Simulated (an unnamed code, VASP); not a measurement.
# Cross-check of Cs2Se between VASP and the unnamed code

Wanted: the spread between two codes on one cell, functional and k mesh. The cell is taken from a series of VASP runs on this material, whose earlier steps may have relaxed, scaled or displaced it; both programs get it as it stands.

Method: plane waves, with VASP 6.6.1 beside it; single point at LDA, band structure at LDA, spin-orbit coupling and band structure at LDA, in the unnamed code.

### 1. The starting structure

It takes space group P-3m1 (No. 164, trigonal). The conventional cell has a = 5.505 Å, b = 5.505 Å, c = 6.626 Å, α = 90.00°, β = 90.00°, γ = 120.00°. Nearest to Cs lie 3 Se at 3.48 Å. Nearest to Se lie 6 Cs at 3.48 Å. Farther neighbours and most contacts between anions are not listed.

Structure file:

```cif
data_structure
_symmetry_space_group_name_H-M 'P 1'
_symmetry_Int_Tables_number 1
_cell_length_a 5.5050
_cell_length_b 5.5050
_cell_length_c 6.6264
_cell_angle_alpha 90.000
_cell_angle_beta 90.000
_cell_angle_gamma 120.000
_cell_volume 173.91
loop_
_atom_site_label
_atom_site_type_symbol
_atom_site_fract_x
_atom_site_fract_y
_atom_site_fract_z
_atom_site_occupancy
Cs1 Cs 0.66667 0.33333 0.78571 1
Cs2 Cs 0.33333 0.66667 0.21429 1
Se3 Se 0.00000 0.00000 0.00000 1
```

### 2. VASP: single point, LDA

With cell and atoms fixed, the geometry can't cause a difference; cores, projectors, grids and the points listed under the comparison can.

Lines of VASP's logs that name or quote its potential files are left out.

Input file INCAR:

```
SYSTEM = Cs2Se
PREC = Accurate
ENCUT = 400
EDIFF = 1E-08
NELM = 100
ISMEAR = 0
SIGMA = 0.02
LREAL = .FALSE.
ALGO = Normal
GGA = CA
NBANDS = 18
LORBIT = 11
LWAVE = .FALSE.
LCHARG = .FALSE.
KPAR = 4
```

Input file POSCAR:

```
Cs2Se
1.0
    5.5050069140      0.0000000000      0.0000000000
   -2.7525034570      4.7674758360      0.0000000000
    0.0000000000      0.0000000000      6.6264140000
Cs Se
2 1
Direct
    0.6666666670      0.3333333330      0.7857068537
    0.3333333330      0.6666666670      0.2142931463
    0.0000000000      0.0000000000      0.0000000000
```

Input file KPOINTS:

```
Automatic mesh
0
Gamma
6 6 4
0 0 0
```

Input file KPOINTS_OPT:

```
points round the band edges
26
Reciprocal
  0.5000000000  -0.0000000000   0.0000000000 1
  0.0000000000   0.0000000000   0.0000000000 1
  0.4929908075   0.0035045962   0.0000000000 1
  0.5070091925  -0.0035045962   0.0000000000 1
  0.5000000000  -0.0060701388   0.0000000000 1
  0.5000000000   0.0060701388   0.0000000000 1
  0.5000000000   0.0000000000  -0.0084370123 1
  0.5000000000   0.0000000000   0.0084370123 1
  0.4737155281   0.0131422359   0.0000000000 1
  0.5262844719  -0.0131422359   0.0000000000 1
  0.5000000000  -0.0227630204   0.0000000000 1
  0.5000000000   0.0227630204   0.0000000000 1
  0.5000000000   0.0000000000  -0.0316387963 1
  0.5000000000   0.0000000000   0.0316387963 1
 -0.0070091925   0.0035045962   0.0000000000 1
  0.0070091925  -0.0035045962   0.0000000000 1
  0.0000000000  -0.0060701388   0.0000000000 1
  0.0000000000   0.0060701388   0.0000000000 1
  0.0000000000   0.0000000000  -0.0084370123 1
  0.0000000000   0.0000000000   0.0084370123 1
 -0.0262844719   0.0131422359   0.0000000000 1
  0.0262844719  -0.0131422359   0.0000000000 1
  0.0000000000  -0.0227630204   0.0000000000 1
  0.0000000000   0.0227630204   0.0000000000 1
  0.0000000000   0.0000000000  -0.0316387963 1
  0.0000000000   0.0000000000   0.0316387963 1
```

The projector-augmented-wave data sets are Cs_sv and Se (LDA family, release 64).

On the command line:

```console
$ mpirun -np 4 vasp_std
```

Numbers of over 12 decimals in the logs are rounded to 6 here.

The log of the run:

```text
[banner, memory and clock lines left out]
running    4 mpi-ranks, on    1 nodes
 distrk:  each k-point on    1 cores,    4 groups
 distr:  one band on    1 cores,    1 groups

 POSCAR found type information on POSCAR CsSe
 POSCAR found :  2 types and       3 ions
 LDA part: xc-table for (Slater(with rela. corr.)+CA(PZ))
 , standard interpolation
 POSCAR, INCAR and KPOINTS ok, starting setup
 FFT: planning ... GRIDC
 FFT: planning ... GRID_SOFT
 FFT: planning ... GRID
 WAVECAR not read
 entering main loop
       N       E                     dE             d eps       ncg     rms          rms(c)
DAV:   1     0.137833533462E+03    0.13783E+03   -0.78410E+03   864   0.852E+02
DAV:   2     0.298208964133E+01   -0.13485E+03   -0.13134E+03  1126   0.169E+02
DAV:   3    -0.108364823038E+02   -0.13819E+02   -0.13802E+02   948   0.603E+01
DAV:   4    -0.110255048950E+02   -0.18902E+00   -0.18898E+00  1248   0.865E+00
DAV:   5    -0.110269372658E+02   -0.14324E-02   -0.14323E-02  1088   0.685E-01    0.376E+00
DAV:   6    -0.939338502551E+01    0.16336E+01   -0.38101E+00   922   0.589E+00    0.196E+00
DAV:   7    -0.912734446578E+01    0.26604E+00   -0.14291E+00  1112   0.375E+00    0.115E+00
DAV:   8    -0.910831630881E+01    0.19028E-01   -0.20762E-01   974   0.165E+00    0.391E-01
DAV:   9    -0.910257926459E+01    0.57370E-02   -0.28935E-01  1010   0.169E+00    0.448E-01
DAV:  10    -0.909448409260E+01    0.80952E-02   -0.30473E-02   938   0.674E-01    0.143E-01
DAV:  11    -0.909454008338E+01   -0.55991E-04   -0.19423E-02   962   0.376E-01    0.737E-02
DAV:  12    -0.909417831929E+01    0.36176E-03   -0.32115E-03   944   0.202E-01    0.119E-02
DAV:  13    -0.909419938864E+01   -0.21069E-04   -0.18840E-04  1092   0.564E-02    0.968E-03
DAV:  14    -0.909419932337E+01    0.65271E-07   -0.33117E-06  1106   0.925E-03    0.442E-03
DAV:  15    -0.909419816254E+01    0.11608E-05   -0.56668E-06   966   0.779E-03    0.125E-03
DAV:  16    -0.909419819113E+01   -0.28591E-07   -0.95077E-07   972   0.407E-03    0.823E-04
DAV:  17    -0.909419817858E+01    0.12551E-07   -0.92583E-08  1032   0.112E-03    0.567E-04
DAV:  18    -0.909419818020E+01   -0.16244E-08   -0.64307E-09   738   0.402E-04
   1 F= -.90941982E+01 E0= -.90941982E+01  d E =-.104604E-18
 Start KPOINTS_OPT (optional k-point list driver)
k-point batch [1-24\26]
       N       E                     dE             ncg
DAV:   1    -0.151910125350E+04   -0.77361E+04      864
DAV:   2    -0.464057076201E+04   -0.31215E+04     1078
DAV:   3    -0.499901372752E+04   -0.35844E+03      958
DAV:   4    -0.500501229737E+04   -0.59986E+01     1288
DAV:   5    -0.500504606730E+04   -0.33770E-01     1076
DAV:   6    -0.500504645600E+04   -0.38871E-03     1216
DAV:   7    -0.500504646160E+04   -0.55975E-05     1130
DAV:   8    -0.500504646169E+04   -0.92066E-07     1184
DAV:   9    -0.500504646170E+04   -0.15352E-08      962
k-point batch [25-26\26]
       N       E                     dE             ncg
DAV:   1     0.578482621464E+04   -0.28991E+03       72
DAV:   2     0.550721838785E+04   -0.27761E+03       92
DAV:   3     0.547603442194E+04   -0.31184E+02       78
DAV:   4     0.547552554043E+04   -0.50888E+00      112
DAV:   5     0.547552238011E+04   -0.31603E-02       88
DAV:   6     0.547552233904E+04   -0.41075E-04      104
DAV:   7     0.547552233843E+04   -0.61374E-06       96
DAV:   8     0.547552233842E+04   -0.10278E-07      104
DAV:   9     0.547552233842E+04   -0.16371E-09       72
```

OUTCAR, selected parts (step 2):

```text
ion  position               nearest neighbor table
   1  0.667  0.333  0.786-
   2  0.333  0.667  0.214-
   3  0.000  0.000  0.000-

  LATTYP: Found a hexagonal cell.
 ALAT       =     5.5050069140
 C/A-ratio  =     1.2037067534

 Subroutine GETGRP returns: Found 12 space group operations
 (whereof 12 operations were pure point group operations)

The static configuration has the point symmetry D_3d.

 Found     24 irreducible k-points:

   k-points           NKPTS =     24   k-points in BZ     NKDIM =     24   number of bands    NBANDS=     18

   dimension x,y,z NGX =    36 NGY =   36 NGZ =   48
   dimension x,y,z NGXF=    72 NGYF=   72 NGZF=   96

   ENCUT  =  400.0 eV  29.40 Ry    5.42 a.u.   8.98  8.98 10.81*2*pi/ulx,y,z

   NELECT =      24.0000    total number of electrons

 k-points in reciprocal lattice and weights: Automatic mesh
   0.00000000  0.00000000  0.00000000       0.007
   0.16666667  0.00000000  0.00000000       0.042
   0.33333333 -0.00000000  0.00000000       0.042
   0.50000000 -0.00000000  0.00000000       0.021
   0.16666667  0.16666667  0.00000000       0.042
   0.33333333  0.16666667  0.00000000       0.083
   0.33333333  0.33333333  0.00000000       0.014
   0.00000000  0.00000000  0.25000000       0.014
   0.16666667  0.00000000  0.25000000       0.042
[...]
0.33333333  0.16666667  0.50000000       0.083
   0.33333333  0.33333333  0.50000000       0.014

 average (electrostatic) potential at core
       1 -49.9587       2 -49.9587       3 -61.9580

 E-fermi :   0.1034

 k-point     1 :       0.0000    0.0000    0.0000
  band No.  band energies     occupation
    ...
      8      -8.1674      2.00000
      9      -8.1674      2.00000
     10      -0.5948      2.00000
     11      -0.4538      2.00000
     12      -0.4538      2.00000
     13       1.0525      0.00000
     14       3.7204      0.00000
     15       4.2145      0.00000
     16       4.2145      0.00000
     17       4.8737      0.00000
    ...

 k-point     2 :       0.1667    0.0000    0.0000
  band No.  band energies     occupation
    ...
      8      -8.1458      2.00000
      9      -8.0816      2.00000
     10      -0.5984      2.00000
     11      -0.4528      2.00000
     12      -0.3840      2.00000
     13       1.5072      0.00000
     14       3.1901      0.00000
     15       3.9874      0.00000
     16       4.1880      0.00000
     17       4.9140      0.00000
    ...

 k-point     3 :       0.3333   -0.0000    0.0000
  band No.  band energies     occupation
    ...
      8      -8.1188      2.00000
      9      -8.0256      2.00000
     10      -0.6584      2.00000
     11      -0.2464      2.00000
     12      -0.1712      2.00000
     13       2.2459      0.00000
     14       2.7656      0.00000
     15       3.2937      0.00000
     16       4.2245      0.00000
     17       5.3631      0.00000
    ...

  Total       -0.8768832     -0.8768832     -0.3531175      0.0000000      0.0000000     -0.0000000
  in kB       -8.0784381     -8.0784381     -3.2531562      0.0000000      0.0000000     -0.0000000
  external PRESSURE =      -6.4700108 kB  Pullay stress =       0.0000000 kB

  energy-cutoff  :      400.00
  volume of cell :      173.91
      direct lattice vectors                 reciprocal lattice vectors
     5.505006914  0.000000000  0.000000000     0.181652815  0.104877301  0.000000000
    -2.752503457  4.767475836  0.000000000     0.000000000  0.209754603  0.000000000
     0.000000000  0.000000000  6.626414000     0.000000000  0.000000000  0.150911187

 POSITION                                       TOTAL-FORCE (eV/Angst)
 -----------------------------------------------------------------------------------
      2.75250      1.58916      5.20642        -0.000000      0.000000     -0.003101
     -0.00000      3.17832      1.42000         0.000000     -0.000000      0.003101
      0.00000      0.00000      0.00000        -0.000000      0.000000      0.000000
 -----------------------------------------------------------------------------------
    total drift:                                0.000000     -0.000000     -0.000000

  FREE ENERGIE OF THE ION-ELECTRON SYSTEM (eV)
  ---------------------------------------------------
  free  energy   TOTEN  =        -9.0941981802 eV

  energy  without entropy=       -9.0941981802  energy(sigma->0) =       -9.09419818

 total charge
# of ion       s       p       d       tot
------------------------------------------
    1        1.844   4.662   0.052   6.559
    2        1.844   4.662   0.052   6.559
    3        1.447   2.377   0.002   3.826
--------------------------------------------------
tot          5.136  11.702   0.107  16.944

[... 3 further parts left out ...]
```

The run ends at a pressure of -0.65 GPa, with forces up to 0.0031 eV/Å.

### 3. The unnamed code: single point, LDA

The unnamed code runs on its default PAW (the set named soft_2) files.

The same cell, functional (in two slightly different forms), mesh and smearing now go to the unnamed code, which takes its cutoff from its data sets.

Input file input.yaml:

```yaml
crystal:
  lattice:
    - [5.505006914, 0.0, 0.0]
    - [-2.752503457, 4.767475836, 0.0]
    - [0.0, 0.0, 6.626414]
  atoms:
    - { symbol: Cs, position: [0.666666667, 0.333333333, 0.7857068537] }
    - { symbol: Cs, position: [0.333333333, 0.666666667, 0.2142931463] }
    - { symbol: Se, position: [0.0, 0.0, 0.0] }
hamiltonian:
  xc: lda
  pseudopotentials: { kind: paw }
kpoints:
  mp_grid: { grid: [6, 6, 4] }
scf:
  occupations: { method: gaussian, width: 0.02 }
  n_extra_bands: 4
output:
  forces: true
  stress: true
  eigenvalues: true
```

On the command line:

```console
$ dft run input.yaml --threads 2 --pin off --max-ram 4608MiB --backend cpu --events-out ev --progress --plain --runs-dir out
```

The log of the run:

```text
scf.n_extra_bands = 4 over 17 filled bands (N_el = 34.0): the run solves 21 bands
Engine: dft, aarch64-unknown-linux-gnu
Pseudopotentials: kind: paw
Pseudopotential: Cs, paw, valence charge 9, recommended cutoff 420 eV (normal), Cs.paw
Pseudopotential: Se, paw, valence charge 16, recommended cutoff 420 eV (normal), Se.paw
Functional definition: SPW92
  exchange = slater_x
  correlation = pw_c
Crystal: 3 atoms, lattice volume = 173.910 Å³
Basis set: ecut = 420 eV, 3389 PW (Γ)
Bands: 21, of which v1, the nominal top of the filled ones, is band 17 counted from 1 (16 counted from 0)
Symmetry: 12 space group operations
Space group: P-3m1 (ITA 164), of the structure as read, at distance tolerance 5.6e-5 Å
k-points: 24 of 144
Non-local potential: Cs, projectors of the file, l = 0: 3, l = 1: 2, l = 2: 2, l = 3: 2
Non-local potential: Se, projectors of the file, l = 0: 2, l = 1: 2, l = 2: 3, l = 3: 1
PAW form: soft (Blöchl's): semilocal exchange-correlation on the pseudo side does not see the compensation charge
PAW frozen core: Cs, regenerated for the run's functional, and the local potential with it (the file was generated under x = pbe(κ = 0.804, μ = 0.219515), c = pbe(β = 0.066725))
PAW frozen core: Se, regenerated for the run's functional, and the local potential with it (the file was generated under x = pbe(κ = 0.804, μ = 0.219515), c = pbe(β = 0.066725))
PAW one-centre angular grid: Cs, 194 points (default); XC on 64 Gauss nodes
PAW one-centre angular grid: Se, 590 points (default); XC on 64 Gauss nodes
Initial density: superposition of atomic densities (neutral atoms: chi_scale 0, normalization atom), corrected by the library's trained network
Initial wavefunctions: pseudopotential atomic-orbital guess
Functional: x = slater, c = lda
SCF iter   1: F=—  HF=-16395.951211 eV  |F-HF|=—  |Δ(HF+E_count)|=         —  Δρ=3.27e-3  dr2=1.93e-2  ethr=1.77e-3  ⟨swp⟩=7.5  Hψ=2728  notcnv=0
preconditioner: auto → Resta (q_TF=auto, 2.079 Å⁻¹)  ε∞=2.8  [insulator: Δε(μ)=1.063 eV  Ē_g=9.486 eV  σ=0.020 eV  W_gap=1.00  n_scr=22 (ndim 8)  ℏωp=12.6 eV  f_vac=0.254  D(μ)=0.00/eV (n_scr^D=0)  ε∞_Penn≈2.8]
SCF iter   2: F=—  HF=-16395.944739 eV  |F-HF|=—  |Δ(HF+E_count)|=   6.47e-3  Δρ=1.56e-3  dr2=3.22e-3  ethr=5.68e-5  ⟨swp⟩=2.5  Hψ=1003  notcnv=0
SCF iter   3: F=—  HF=-16395.943937 eV  |F-HF|=—  |Δ(HF+E_count)|=   8.02e-4  Δρ=3.40e-4  dr2=1.80e-4  ethr=9.47e-6  ⟨swp⟩=2.0  Hψ=848  notcnv=0
SCF iter   4: F=—  HF=-16395.943930 eV  |F-HF|=—  |Δ(HF+E_count)|=   6.93e-6  Δρ=7.91e-5  dr2=2.84e-5  ethr=5.29e-7  ⟨swp⟩=2.0  Hψ=744  notcnv=0
SCF iter   5: F=—  HF=-16395.943955 eV  |F-HF|=—  |Δ(HF+E_count)|=   2.48e-5  Δρ=2.61e-5  dr2=2.09e-6  ethr=8.35e-8  ⟨swp⟩=2.0  Hψ=912  notcnv=0
SCF iter   6: F=—  HF=-16395.943955 eV  |F-HF|=—  |Δ(HF+E_count)|=   2.83e-7  Δρ=1.17e-5  dr2=4.11e-7  ethr=6.15e-9  ⟨swp⟩=2.0  Hψ=912  notcnv=0
SCF iter   7: F=-16395.943955 eV  HF=-16395.943955 eV  |F-HF|=2.63e-8  |Δ(HF+E_count)|=   3.24e-7  Δρ=2.58e-6  dr2=3.04e-8  ethr=2.94e-10  ⟨swp⟩=5.3  Hψ=2261  notcnv=0
SCF 1 converged in 7 iterations: F = -16395.943955 eV  dr2 = 3.04e-8
  greatest PAW one-centre occupation: 1.000 electrons in one spin orbital (limit 2), on the Se atom at site 2 (counted from 0), in its partial waves of l = 2
SCF converged after 7 iterations
Free energy (F): -16395.943955 eV
Harris-Foulkes:  -16395.943955 eV  (|F-HF|=2.63e-8)
Internal energy: -16395.943955 eV  (E = F + TS)
E sigma→0 (E₀):  -16395.943955 eV
Fermi energy:    3.391325 eV
--- Per-component energies (eV) ---
  E_band       = -564.183202
  E_kinetic    = 405.480562
  E_local      = -4210.028617  (includes V_loc(G=0)·N_el)
  E_nonlocal   = -524.224036
  E_hartree    = 1975.070767
  E_xc         = -450.016090
  E_vxc        = -352.819774  (∫ρ·V_xc dr)
  E_paw        = -11632.728137  (= ΣΔE_a)
  E_vpaw       = 167.267439  (= ΣTr[D̂ρ^β])
  E_aug_tail   = -0.000608  (compensation charges beyond the density's cutoff)
  E_ewald      = -1962.256272
  E_core_change = 2.758475  (= ΣΔE_core)
  E_smearing   = -0.000000  (= −TS)
  E_closure    = -0.000000  (closes the sum)
  Σ components = -16395.943955   (vs F -16395.943955, Δ=0.00e0)
--- Forces (eV/Å), atoms counted from 1 ---
  atom   1  Cs     0.00000000     0.00000000     0.01375929
  atom   2  Cs    -0.00000000    -0.00000000    -0.01375929
  atom   3  Se     0.00000000     0.00000000     0.00000000
  max |Σ_I F_I| component: 4.63e-18 eV/Å
--- Stress (GPa, compression-positive) ---
       -0.880639       0.000000       0.000000
        0.000000      -0.880639      -0.000000
        0.000000      -0.000000      -0.356442
  P = ⅓ Tr σ = -0.7059 GPa (-7.059 kbar)
--- Band table (eV; the first three rows and the last of 24) ---
  k-point 0: bands = [... 13 lower, -5.2893, 2.2848, 2.4246, 2.4246, 3.9215, 6.5823, 7.1037, 7.1037]
  k-point 1: bands = [... 13 lower, -5.3073, 2.1779, 2.4073, 2.4073, 4.4408, 6.6948, 6.7949, 6.7949]
  k-point 2: bands = [... 13 lower, -5.3287, 2.0948, 2.3904, 2.3904, 5.4982, 5.9241, 6.5781, 6.5781]
  k-point 23: bands = [... 13 lower, -5.1131, 2.5492, 2.5492, 2.6703, 6.1026, 6.1026, 6.5561, 7.1154]
```

The job ended after 2.7 s (2 threads of Arm Neoverse V2, shared host; peak memory 0.42 GiB; 5 s of CPU time).

The run ends at a pressure of -0.71 GPa, with forces up to 0.014 eV/Å.

### 4. Comparison

Known differences besides the potentials themselves: the two LDA forms differ slightly; the data sets hold 34 valence electrons in the unnamed code (default PAW (the set named soft_2) files) and 24 in VASP; the cutoff is 420 eV in the unnamed code and 400 eV in VASP; VASP's log shows a relativistic correction to its local exchange, the unnamed code's none. Total energies have different zeros and are not compared.

Both answers:

| quantity | unnamed code | VASP | difference |
| --- | --- | --- | --- |
| pressure (GPa) | -0.71 | -0.65 | -0.06 |
| gap on the k mesh (eV) | 1.061 | 1.068 | -0.007 |

At this near-relaxed geometry the largest component of a force difference is 17 meV/Å. A gap on the mesh is an upper bound, since the band edges may lie between its points.

### 5. The unnamed code: band structure, LDA, spin-orbit coupling

Levels along a path test the potential and the projectors away from the mesh points.

The cell is taken from a series of VASP runs on this material, whose earlier steps may have relaxed, scaled or displaced it; both programs get it as it stands.

input.yaml, the sections that differ from step 3:

```yaml
hamiltonian:
  xc: lda
  pseudopotentials: { kind: paw_fr }
magnetization:
  noncollinear: true
  spin_orbit: true
kpoints:
  mp_grid: { grid: [6, 6, 4] }
  band_path:
    path:
      - [0.0, 0.0, 0.0]
      - [0.13333, 0.0, 0.0]
      - [0.3, 0.0, 0.0]
      - [0.46667, 0.0, 0.0]
      - [0.5, 0.0, 0.0]
      - [0.46667, 0.06667, 0.0]
      - [0.41111, 0.17778, 0.0]
      - [0.35556, 0.28889, 0.0]
      - [0.28889, 0.28889, 0.0]
      - [0.17778, 0.17778, 0.0]
      - [0.06667, 0.06667, 0.0]
      - [0.0, 0.0, 0.03333]
      - [0.0, 0.0, 0.2]
      - [0.0, 0.0, 0.36667]
      - [0.0, 0.0, 0.5]
      - [0.16667, 0.0, 0.5]
      - [0.3, 0.0, 0.5]
      - [0.46667, 0.0, 0.5]
      - [0.46667, 0.06667, 0.5]
      - [0.41111, 0.17778, 0.5]
      - [0.35556, 0.28889, 0.5]
      - [0.28889, 0.28889, 0.5]
      - [0.17778, 0.17778, 0.5]
      - [0.06667, 0.06667, 0.5]
      - [0.5, 0.0, 0.46667]
      - [0.5, 0.0, 0.3]
      - [0.5, 0.0, 0.13333]
      - [0.33333, 0.33333, 0.0]
      - [0.33333, 0.33333, 0.16667]
      - [0.33333, 0.33333, 0.33333]
      - [0.33333, 0.33333, 0.5]
    npoints: 1
scf:
  occupations: { method: gaussian, width: 0.02 }
  n_extra_bands: 14
# crystal, output: as in step 3
```

The log of the run:

```text
[...]
non-collinear run that drives no moment, with spin-orbit: no starting moment large enough to seed its density (crystal.atoms[].spin), no starting occupations that ask for one, no magnetisation constraint and no magnetic field, so the semilocal B_xc is pinned to zero
Crystal: 3 atoms, lattice volume = 173.910 Å³
Basis set: ecut = 420 eV, 3389 PW (Γ)
[...]
k-point 0: bands = [... 30 lower, 2.4138, 2.4138, 2.5296, 2.5296, 3.9193, 3.9193, 6.5790, 6.5790, ... 10 higher]
  k-point 1: bands = [... 30 lower, 2.3539, 2.3539, 2.5094, 2.5094, 4.4395, 4.4395, 6.6893, 6.6893, ... 10 higher]
  k-point 2: bands = [... 30 lower, 2.3177, 2.3177, 2.4898, 2.4898, 5.4935, 5.4935, 5.9212, 5.9212, ... 10 higher]
  k-point 23: bands = [... 30 lower, 2.6118, 2.6118, 2.7174, 2.7174, 6.0575, 6.0575, 6.1302, 6.1302, ... 10 higher]
[key lines of the parts left out:]
SCF converged after 8 iterations
Magnetization: |M| = 0.0000 μB,  M = (+0.0000, +0.0000, +0.0000) μB
Free energy (F): -16404.306104 eV
Fermi energy:    3.405087 eV
P = ⅓ Tr σ = -0.7121 GPa (-7.121 kbar)
```

It took 46 s on 2 threads; peak memory 0.8 GiB; 90 s of CPU time.

[end of part 1 of 2]

[Lines on the potential files, build, host, timing and source positions are cut from VASP's logs without a mark.]

[Logs are printed without paths, hosts, clocks, repeated set-up lines and the standing remarks that a program may print on its own settings, such as how far it seeks lower states.]

[Hosts, paths, dates, database ids (printed as entryN), source tags and the programs' standing remarks are cut or masked in the printed files.]
